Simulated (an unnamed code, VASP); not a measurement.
## Al2O3 (amorphous Al2O3) in two plane-wave programs

One calculation is typed for both programs; each brings its own data sets. How far apart do they land? Of the first pair: The structure shown is the start of the unnamed-code relaxation below; VASP solves that cell, so the two are compared at the walk's first step.

Program: the unnamed code. Level of theory: plane waves, with VASP 6.6.1 beside it; revPBE. Results are calculated unless marked as measured.

### 1. The starting structure

The cell holds 155 atoms: 62 Al and 93 O. Its edges and angles: a = 12.155 Å, b = 12.083 Å, c = 12.186 Å, α = 91.0°, β = 90.5°, γ = 89.2°. As first built, before any earlier steps moved the atoms or strained the cell (in the runner's words): 155 atoms (62 Al, 93 O) placed at random at 3 g/cm^3, melted at 5000 K for 10 ps at fixed volume with the Morse and Coulomb pair potential with partial charges (Pedone, Malavasi, Menziani, Cormack and Segre, J. Phys. Chem. B 110, 11780 (2006)). Quenched from 5000 K to 300 K at 20 K/ps and fixed volume, held 5 ps, then minimised at fixed cell.

### 2. The unnamed code: relaxation, revPBE

The unnamed code runs on its default PAW (the set named soft_2) files.

The two programs are compared at the cell with which this relaxation starts, whose forces are those of its first step.

The input, input.yaml:

```yaml
crystal:
  lattice:
    - [12.15455, 0.08371, -0.05457]
    - [0.08287, 12.0823, -0.10566]
    - [-0.05402, -0.10566, 12.18521]
  atoms:
    - { symbol: Al, position: [0.59463, 0.04543, 0.40154] }
    - { symbol: Al, position: [0.36982, 0.99441, 0.24455] }
    - { symbol: Al, position: [0.98504, 0.89032, 0.69717] }
    - { symbol: Al, position: [0.05079, 0.66628, 0.56601] }
    - { symbol: Al, position: [0.35177, 0.23589, 0.17186] }
    - { symbol: Al, position: [0.28283, 0.59802, 0.30267] }
    - { symbol: Al, position: [0.24738, 0.89686, 0.69384] }
    - { symbol: Al, position: [0.10273, 0.60376, 0.09581] }
    - { symbol: Al, position: [0.56794, 0.29343, 0.16577] }
    - { symbol: Al, position: [0.78072, 0.87542, 0.3528] }
    - { symbol: Al, position: [0.46328, 0.6747, 0.96205] }
    - { symbol: Al, position: [0.00594, 0.93444, 0.33497] }
    - { symbol: Al, position: [0.83692, 0.12029, 0.75258] }
    - { symbol: Al, position: [0.21845, 0.85594, 0.33733] }
    - { symbol: Al, position: [0.8081, 0.48252, 0.84897] }
    - { symbol: Al, position: [0.22372, 0.64285, 0.70738] }
    - { symbol: Al, position: [0.98925, 0.6828, 0.32459] }
    - { symbol: Al, position: [0.22775, 0.10632, 0.38887] }
    - { symbol: Al, position: [0.29041, 0.44849, 0.4889] }
    - { symbol: Al, position: [0.86208, 0.52499, 0.19491] }
    - { symbol: Al, position: [0.92853, 0.05383, 0.10239] }
    - { symbol: Al, position: [0.63639, 0.1732, 0.58762] }
    - { symbol: Al, position: [0.69269, 0.97469, 0.9429] }
    - { symbol: Al, position: [0.4847, 0.58947, 0.71759] }
    - { symbol: Al, position: [0.10282, 0.11727, 0.73695] }
    - { symbol: Al, position: [0.73981, 0.36384, 0.62711] }
    - { symbol: Al, position: [0.58088, 0.82411, 0.52973] }
    - { symbol: Al, position: [0.08067, 0.53399, 0.8798] }
    - { symbol: Al, position: [0.89022, 0.71264, 0.8769] }
    - { symbol: Al, position: [0.40737, 0.48343, 0.11635] }
[... 119 atom lines left out ...]
    - { symbol: O, position: [0.2615, 0.88408, 0.20153] }
    - { symbol: O, position: [0.19535, 0.12429, 0.84961] }
    - { symbol: O, position: [0.28012, 0.34431, 0.91166] }
    - { symbol: O, position: [0.14797, 0.24201, 0.41221] }
    - { symbol: O, position: [0.98369, 0.82378, 0.8331] }
    - { symbol: O, position: [0.28711, 0.85484, 0.55965] }
kpoints:
  mp_grid: { grid: [1, 1, 1] }
hamiltonian:
  xc: revpbe
scf:
  occupations: { method: gaussian, width: 0.05 }
output:
  forces: true
  eigenvalues: true
  stress: true
relax:
  f_tol: 0.05
  max_steps: 70
```

Started as:

```sh
> dft run input.yaml --threads 4 --pin off --max-ram 8192MiB --backend cpu --events-out ev --progress --plain --runs-dir out
```

Numbers of over 12 decimals in the logs are rounded to 6 here.

Log:

```text
Warning: output.stress: scf.convergence.dr2_threshold = 1e-7 eV (the SCF's general default) is looser than the 1.08e-8 eV advised for a printed stress (1e-10 eV for each atom of the cell: 155, of which 108 are counted). What an SCF threshold leaves in a stress goes as its square root, and in the free energy as the threshold itself, and one threshold admits the most on a small cell: [figures from the program's tests c [...]
Engine: dft, x86_64-unknown-linux-gnu
Pseudopotentials: kind: paw
Pseudopotential: Al, paw, valence charge 3, recommended cutoff 420 eV (normal), Al.paw
Pseudopotential: O, paw, valence charge 6, recommended cutoff 420 eV (normal), O.paw
Functional definition: revPBE
  parameter kappa = 1.245
  parameter beta = 0.066725
  exchange = pbe_x(kappa = kappa, mu = beta*pi^2/3)
  correlation = pbe_c(beta = beta)
Crystal: 155 atoms, lattice volume = 1789.203 Å³
Basis set: ecut = 420 eV, 35007 PW (Γ), exchange–correlation on 180×162×180 points (8 copies of the dense FFT grid, shifted against one another)
Bands: 527, of which v1, the nominal top of the filled ones, is band 372 counted from 1 (371 counted from 0)
Symmetry: 1 space group operations
Space group: P1 (ITA 1), of the structure as read, at distance tolerance 1.2e-4 Å
k-points: 1
Non-local potential: Al, projectors of the file, l = 0: 2, l = 1: 2, l = 2: 1
Non-local potential: O, projectors of the file, l = 0: 2, l = 1: 2, l = 2: 1
PAW form: soft (Blöchl's): semilocal exchange-correlation on the pseudo side does not see the compensation charge
PAW frozen core: Al, regenerated for the run's functional, and the local potential with it (the file was generated under x = pbe(κ = 0.804, μ = 0.219515), c = pbe(β = 0.066725))
PAW frozen core: O, regenerated for the run's functional, and the local potential with it (the file was generated under x = pbe(κ = 0.804, μ = 0.219515), c = pbe(β = 0.066725))
PAW one-centre angular grid: Al, 110 points (default); XC on 64 Gauss nodes
PAW one-centre angular grid: O, 110 points (default); XC on 64 Gauss nodes
Initial density: superposition of atomic densities (neutral atoms: chi_scale 0, normalization atom), corrected by the library's trained network
Initial wavefunctions: pseudopotential atomic-orbital guess
Functional: x = revpbe(κ = 1.245, μ = 0.219515), c = pbe(β = 0.066725)
SCF iter   1: F=—  HF=-86555.396068 eV  |F-HF|=—  |Δ(HF+E_count)|=         —  Δρ=4.13e-3  dr2=4.22e-1  ethr=1.77e-3  ⟨swp⟩=6.0  Hψ=2371  notcnv=0  defer=64
preconditioner: auto → Resta (q_TF=auto, 2.357 Å⁻¹)  ε∞=3.4  [insulator: Δε(μ)=3.519 eV  Ē_g=15.564 eV  σ=0.050 eV  W_gap=1.00  n_scr=398 (ndim 8)  ℏωp=23.9 eV  f_vac=0.045  D(μ)=0.00/eV (n_scr^D=0)  ε∞_Penn≈3.4]
SCF iter   2: F=—  HF=-86555.327397 eV  |F-HF|=—  |Δ(HF+E_count)|=   6.87e-2  Δρ=2.06e-3  dr2=6.47e-2  ethr=5.67e-5  ⟨swp⟩=2.0  Hψ=817  notcnv=0  defer=148
SCF iter   3: F=—  HF=-86555.330009 eV  |F-HF|=—  |Δ(HF+E_count)|=   2.61e-3  Δρ=8.32e-4  dr2=2.00e-2  ethr=8.70e-6  ⟨swp⟩=2.0  Hψ=589  notcnv=0  defer=148
SCF iter   4: F=—  HF=-86555.335300 eV  |F-HF|=—  |Δ(HF+E_count)|=   5.29e-3  Δρ=2.69e-4  dr2=1.32e-3  ethr=2.69e-6  ⟨swp⟩=2.0  Hψ=665  notcnv=0  defer=148
SCF iter   5: F=—  HF=-86555.336048 eV  |F-HF|=—  |Δ(HF+E_count)|=   7.48e-4  Δρ=1.85e-4  dr2=5.19e-4  ethr=1.77e-7  ⟨swp⟩=2.0  Hψ=816  notcnv=0  defer=148
SCF iter   6: F=—  HF=-86555.336224 eV  |F-HF|=—  |Δ(HF+E_count)|=   1.76e-4  Δρ=3.24e-5  dr2=2.31e-5  ethr=6.98e-8  ⟨swp⟩=2.0  Hψ=668  notcnv=0  defer=148
SCF iter   7: F=-86555.336267 eV  HF=-86555.336270 eV  |F-HF|=2.67e-6  |Δ(HF+E_count)|=   4.63e-5  Δρ=2.57e-5  dr2=9.36e-6  ethr=3.10e-9  ⟨swp⟩=13.0  Hψ=2745  notcnv=0
SCF 1 converged in 7 iterations: F = -86555.336267 eV  dr2 = 9.36e-6
  greatest PAW one-centre occupation: 0.865 electrons in one spin orbital (limit 2), on the O atom at site 121 (counted from 0), in its partial waves of l = 0
[...]
- { symbol: Al, position: [0.639287, 0.515977, 0.050233] }
    - { symbol: Al, position: [0.032223, 0.264093, 0.503704] }
    - { symbol: Al, position: [0.123405, 0.357230, 0.323175] }
    - { symbol: Al, position: [0.170126, 0.080011, 0.992359] }
    - { symbol: Al, position: [0.637057, 0.789813, 0.802079] }
    - { symbol: Al, position: [0.486972, 0.305936, 0.413528] }
    - { symbol: Al, position: [0.789216, 0.279615, 0.165029] }
    - { symbol: Al, position: [0.704993, 0.251684, 0.913973] }
    - { symbol: Al, position: [0.297892, 0.875459, 0.064201] }
    - { symbol: Al, position: [0.909589, 0.466863, 0.462470] }
    - { symbol: Al, position: [0.280470, 0.249150, 0.597681] }
    - { symbol: Al, position: [0.976584, 0.298776, 0.865125] }
    - { symbol: Al, position: [0.856235, 0.049636, 0.525586] }
    - { symbol: Al, position: [0.852281, 0.854547, 0.107430] }
    - { symbol: O, position: [0.545619, 0.431273, 0.113584] }
    - { symbol: O, position: [0.947298, 0.152773, 0.506950] }
    - { symbol: O, position: [0.179649, 0.924499, 0.976475] }
    - { symbol: O, position: [0.359358, 0.249744, 0.728103] }
    - { symbol: O, position: [0.216796, 0.467850, 0.357454] }
    - { symbol: O, position: [0.458402, 0.297422, 0.270712] }
    - { symbol: O, position: [0.596859, 0.943415, 0.819527] }
    - { symbol: O, position: [0.372176, 0.975487, 0.699428] }
    - { symbol: O, position: [0.118353, 0.315337, 0.184591] }
    - { symbol: O, position: [0.888488, 0.173869, 0.172017] }
    - { symbol: O, position: [0.065837, 0.587894, 0.692825] }
    - { symbol: O, position: [0.475022, 0.205167, 0.091662] }
    - { symbol: O, position: [0.310406, 0.378854, 0.130250] }
    - { symbol: O, position: [0.877441, 0.999027, 0.671948] }
    - { symbol: O, position: [0.399424, 0.542244, 0.980027] }
    - { symbol: O, position: [0.379500, 0.995045, 0.087987] }
    - { symbol: O, position: [0.284876, 0.728426, 0.375113] }
    - { symbol: O, position: [0.445274, 0.456603, 0.764257] }
    - { symbol: O, position: [0.327742, 0.961137, 0.382697] }
    - { symbol: O, position: [0.134428, 0.219274, 0.632485] }
    - { symbol: O, position: [0.929077, 0.565814, 0.880351] }
    - { symbol: O, position: [0.771441, 0.482828, 0.706850] }
    - { symbol: O, position: [0.093822, 0.686105, 0.968079] }
    - { symbol: O, position: [0.721184, 0.823049, 0.160067] }
[...]
- { symbol: O, position: [0.604895, 0.0059942, 0.055381] }
    - { symbol: O, position: [0.298670, 0.133134, 0.261685] }
    - { symbol: O, position: [0.259925, 0.885923, 0.202099] }
    - { symbol: O, position: [0.190447, 0.125755, 0.850370] }
    - { symbol: O, position: [0.281328, 0.345901, 0.911697] }
    - { symbol: O, position: [0.155494, 0.241674, 0.412905] }
    - { symbol: O, position: [0.982132, 0.826661, 0.832566] }
    - { symbol: O, position: [0.286833, 0.856516, 0.557850] }
```

Elapsed: 100 s, on 4 threads of AMD EPYC 9R45 (Zen 5), shared host; peak memory 2.8 GiB.

### 3. VASP: single point, revPBE, start cell, pair 1

The same cell, functional, mesh and smearing now go to VASP, with its own data sets.

Lines of VASP's logs that name or quote its potential files are left out.

The input, INCAR:

```
SYSTEM = Al2O3
PREC = Accurate
ENCUT = 520
EDIFF = 1E-06
NELM = 120
ISMEAR = 0
SIGMA = 0.05
LREAL = Auto
ALGO = Normal
GGA = RE
NBANDS = 480
LORBIT = 11
LWAVE = .FALSE.
LCHARG = .FALSE.
ISIF = 2
LASPH = .TRUE.
GGA_COMPAT = .FALSE.
EFERMI = MIDGAP
```

The input, POSCAR:

```
Al2O3
1.0
   12.1545500000      0.0837100000     -0.0545700000
    0.0828700000     12.0823000000     -0.1056600000
   -0.0540200000     -0.1056600000     12.1852100000
Al O
62 93
Direct
    0.5946272578      0.0454259920      0.4015399423
    0.3698206434      0.9944117510      0.2445465165
    0.9850368949      0.8903193276      0.6971668608
    0.0507926342      0.6662765315      0.5660116266
    0.3517724160      0.2358914777      0.1718575646
    0.2828317047      0.5980239256      0.3026719551
    0.2473771991      0.8968576326      0.6938379684
    0.1027304275      0.6037612060      0.0958128262
    0.5679386235      0.2934269728      0.1657661956
    0.7807209462      0.8754229197      0.3527966385
    0.4632797776      0.6747034056      0.9620491021
    0.0059366951      0.9344409402      0.3349681290
    0.8369200205      0.1202883004      0.7525828761
    0.2184524068      0.8559426463      0.3373318841
    0.8080986057      0.4825204030      0.8489702719
    0.2237219358      0.6428505869      0.7073765737
    0.9892468997      0.6827993499      0.3245925005
    0.2277497556      0.1063227258      0.3888699795
    0.2904134050      0.4484863432      0.4888988312
    0.8620823317      0.5249935226      0.1949096198
    0.9285304902      0.0538300953      0.1023911444
    0.6363863913      0.1731967945      0.5876162642
    0.6926922331      0.9746936535      0.9428960475
    0.4847003874      0.5894694480      0.7175939883
    0.1028168168      0.1172673608      0.7369508759
    0.7398073331      0.3638406250      0.6271139099
    0.5808789317      0.8241101380      0.5297302255
    0.0806673285      0.5339882964      0.8797979862
    0.8902191767      0.7126402021      0.8768972241
    0.4073719631      0.4834337910      0.1163467763
[... 119 atom lines left out ...]
    0.2615006757      0.8840786446      0.2015297103
    0.1953503863      0.1242906694      0.8496113586
    0.2801185360      0.3443116999      0.9116597944
    0.1479702600      0.2420124768      0.4122083883
    0.9836923087      0.8237819502      0.8331018415
    0.2871099384      0.8548371557      0.5596530288
```

The input, KPOINTS:

```
Automatic mesh
0
Gamma
1 1 1
0 0 0
```

Potentials, in the order of the species: Al and O (PBE family, release 64).

Started as:

```sh
> export OMP_NUM_THREADS=3
> mpirun -np 1 vasp_gam
```

Log:

```text
[banner, memory and clock lines left out]
running    1 mpi-ranks, on    1 nodes
[...]
Offloading initialized ...    1 GPUs detected
[...]
|                                                                             |
|               ----> ADVICE to this user running VASP <----                  |
|                                                                             |
|     You enforced a specific xc type in the INCAR file but a different       |
|     [... a line on the potential file left out ...]
|     I HOPE YOU KNOW WHAT YOU ARE DOING!                                     |
|                                                                             |

 LDA part: xc-table for (Slater+PW92), standard interpolation
 POSCAR, INCAR and KPOINTS ok, starting setup
[...]
entering main loop
       N       E                     dE             d eps       ncg     rms          rms(c)
DAV:   1     0.643727148758E+04    0.64373E+04   -0.43272E+05   976   0.152E+03
DAV:   2    -0.666941284596E+03   -0.71042E+04   -0.68653E+04  1184   0.360E+02
DAV:   3    -0.124671643892E+04   -0.57978E+03   -0.57553E+03  1136   0.108E+02
DAV:   4    -0.125752224478E+04   -0.10806E+02   -0.10765E+02  1120   0.163E+01
[...]
DAV:  17    -0.109436028113E+04    0.79446E-06   -0.76543E-05  1120   0.175E-02    0.170E-02
DAV:  18    -0.109436027768E+04    0.34434E-05   -0.12536E-05  1144   0.787E-03    0.841E-03
DAV:  19    -0.109436027796E+04   -0.27701E-06   -0.54971E-06  1056   0.427E-03
   1 F= -.10943603E+04 E0= -.10943603E+04  d E =0.000000E+00
```

From OUTCAR (step 3):

```text
  FREE ENERGIE OF THE ION-ELECTRON SYSTEM (eV)
  ---------------------------------------------------
  free  energy   TOTEN  =     -1094.3602779592 eV

  energy  without entropy=    -1094.3602779592  energy(sigma->0) =    -1094.36027796

[... 2 further parts left out ...]
[key lines of the parts left out:]
E-fermi :   5.4107
```

The run ends at a pressure of 1.35 GPa, with forces up to 0.34 eV/Å.

### 4. Side by side

Known differences besides the potentials themselves: the cutoff is 420 eV in the unnamed code and 520 eV in VASP (PREC = Accurate, projectors in real space); the unnamed code makes its cores anew for this functional, VASP keeps those of its PBE data sets. Total energies have different zeros and are not compared.

Forces on 9 of the 155 atoms, those with the largest forces and the largest differences (eV/Å; atoms numbered as in POSCAR):

```csv
atom,"unnamed code x, y, z","VASP x, y, z"
Al16,"-0.187, 0.004, 0.074","-0.175, 0.020, 0.099"
Al21,"-0.249, 0.008, 0.213","-0.258, 0.014, 0.225"
Al37,"0.016, 0.105, -0.019","-0.002, 0.082, -0.009"
Al51,"0.193, -0.113, -0.085","0.221, -0.123, -0.103"
Al52,"0.301, -0.030, -0.123","0.305, -0.026, -0.137"
Al56,"0.177, -0.104, 0.148","0.181, -0.103, 0.173"
O118,"-0.229, 0.087, -0.065","-0.235, 0.083, -0.091"
O133,"-0.270, 0.030, 0.027","-0.267, 0.037, 0.030"
O147,"-0.260, 0.004, -0.053","-0.260, -0.007, -0.034"
```

The forces differ by 9.1 meV/Å r.m.s., which is 12.5 % of the r.m.s. force of 0.073 eV/Å (both taken over all components).

### 5. The unnamed code: relaxation, revPBE

This run makes the geometry at which the two programs are then compared.

The structure compared here is the end of the unnamed-code relaxation.

This is the run of step 2 again, met here at its other cell.

### 6. VASP: single point, revPBE, relaxed atoms in a fixed cell, pair 2

The same cell, functional, mesh and smearing now go to VASP, with its own data sets.

Edit INCAR of step 3 so:

```diff
@@ -2,3 +2,3 @@
 PREC = Accurate
-ENCUT = 520
+ENCUT = 600
 EDIFF = 1E-06
```

The input, POSCAR:

```
Al2O3
1.0
   12.1545500000      0.0837100000     -0.0545700000
    0.0828700000     12.0823000000     -0.1056600000
   -0.0540200000     -0.1056600000     12.1852100000
Al O
62 93
Direct
    0.5961600000      0.0451700000      0.3997600000
    0.3712100000      0.9947800000      0.2434900000
    0.9838000000      0.8922800000      0.6956500000
    0.0495000000      0.6676400000      0.5659600000
    0.3500400000      0.2361700000      0.1709700000
    0.2838800000      0.5992200000      0.3031500000
    0.2463700000      0.8990600000      0.6917100000
    0.1041200000      0.6054400000      0.0955400000
    0.5671100000      0.2935800000      0.1656100000
    0.7836300000      0.8727900000      0.3577800000
    0.4599800000      0.6776200000      0.9617100000
    0.0082100000      0.9313700000      0.3372600000
    0.8355000000      0.1208700000      0.7523700000
    0.2208500000      0.8571500000      0.3391100000
    0.8069500000      0.4843800000      0.8482700000
    0.2230000000      0.6455100000      0.7070200000
    0.9926200000      0.6798000000      0.3236000000
    0.2292800000      0.1066500000      0.3899700000
    0.2881700000      0.4494300000      0.4869700000
    0.8652400000      0.5169000000      0.1908200000
    0.9264100000      0.0471700000      0.1094900000
    0.6345600000      0.1735100000      0.5856700000
    0.6949800000      0.9724300000      0.9415600000
    0.4854900000      0.5906000000      0.7162500000
    0.1012200000      0.1218800000      0.7315900000
    0.7381300000      0.3629400000      0.6276100000
    0.5821200000      0.8229500000      0.5294800000
    0.0822000000      0.5362800000      0.8802400000
    0.8914100000      0.7121600000      0.8753100000
    0.4053800000      0.4847000000      0.1164100000
[... 119 atom lines left out ...]
    0.2599200000      0.8859200000      0.2021000000
    0.1904500000      0.1257500000      0.8503700000
    0.2813300000      0.3459000000      0.9117000000
    0.1554900000      0.2416700000      0.4129100000
    0.9821300000      0.8266600000      0.8325700000
    0.2868300000      0.8565200000      0.5578500000
```

KPOINTS is that of step 3.

Log:

```text
[banner, memory and clock lines left out]
running    1 mpi-ranks, on    1 nodes
[...]
Offloading initialized ...    1 GPUs detected
[...]
[... a notice as in an earlier step ...]

 LDA part: xc-table for (Slater+PW92), standard interpolation
 POSCAR, INCAR and KPOINTS ok, starting setup
[...]
entering main loop
       N       E                     dE             d eps       ncg     rms          rms(c)
DAV:   1     0.686640730967E+04    0.68664E+04   -0.46856E+05   976   0.171E+03
DAV:   2    -0.627773917684E+03   -0.74942E+04   -0.72197E+04  1200   0.377E+02
DAV:   3    -0.124459871012E+04   -0.61682E+03   -0.61231E+03  1128   0.113E+02
DAV:   4    -0.125648939210E+04   -0.11891E+02   -0.11841E+02  1120   0.172E+01
[...]
DAV:  17    -0.109481842752E+04    0.19522E-05   -0.73914E-05  1136   0.175E-02    0.120E-02
DAV:  18    -0.109481842829E+04   -0.76865E-06   -0.12569E-05  1128   0.620E-03    0.776E-03
DAV:  19    -0.109481842921E+04   -0.92492E-06   -0.48653E-06   960   0.386E-03
   1 F= -.10948184E+04 E0= -.10948184E+04  d E =0.000000E+00
```

Hardware: 1 × NVIDIA H100 80GB HBM3 (shared with other runs) with 1 MPI rank × 3 threads of AMD EPYC 7R13 (Zen 3), shared host.

From OUTCAR (step 6):

```text
  FREE ENERGIE OF THE ION-ELECTRON SYSTEM (eV)
  ---------------------------------------------------
  free  energy   TOTEN  =     -1094.8184292142 eV

  energy  without entropy=    -1094.8184292142  energy(sigma->0) =    -1094.81842921

[... 1 part as in an earlier step ...]

[... 1 further part left out ...]
[key lines of the parts left out:]
E-fermi :   5.3820
```

The run ends at a pressure of 0.10 GPa, with forces up to 0.060 eV/Å.

### 7. Comparison

What differs besides the data sets and the points named for the pairs above, as far as they apply: the cutoff is 420 eV in the unnamed code and 600 eV in VASP (PREC = Accurate, projectors in real space). Total energies have different zeros and are not compared.

Compared:

```csv
quantity,unnamed code,VASP,difference
pressure (GPa),0.76,0.10,+0.66
gap on the k mesh (eV),3.363,3.352,+0.011
```

The largest component of a force difference here is 26 meV/Å. A gap on the mesh is an upper bound, since the band edges may lie between its points.

### 8. What came out

```json
{"r.m.s. force difference (single point, revPBE, start cell, pair 1)": "9.1 meV/Å", "difference in gap on the k mesh (single point, revPBE, relaxed atoms in a fixed cell, pair 2)": "0.011 eV", "r.m.s. force difference (single point, revPBE, relaxed atoms in a fixed cell, pair 2)": "9.4 meV/Å", "difference in pressure (single point, revPBE, relaxed atoms in a fixed cell, pair 2)": "0.66 GPa"}
```

What this shows: The r.m.s. force difference is 9.4 meV/Å (single point, revPBE, relaxed atoms in a fixed cell, pair 2), within the 12 meV/Å picked in this series as the mark of a large difference. How closely two codes agree says nothing of how well the functional describes the real material.

[Lines on the potential files, build, host, timing and source positions are cut from VASP's logs without a mark.]

[Logs are printed without paths, hosts, clocks, repeated set-up lines and the standing remarks that a program may print on its own settings, such as how far it seeks lower states.]

[Hosts, paths, dates, database ids (printed as entryN), source tags and the programs' standing remarks are cut or masked in the printed files.]

[VASP runs that did not converge can be left out without a line of their own.]
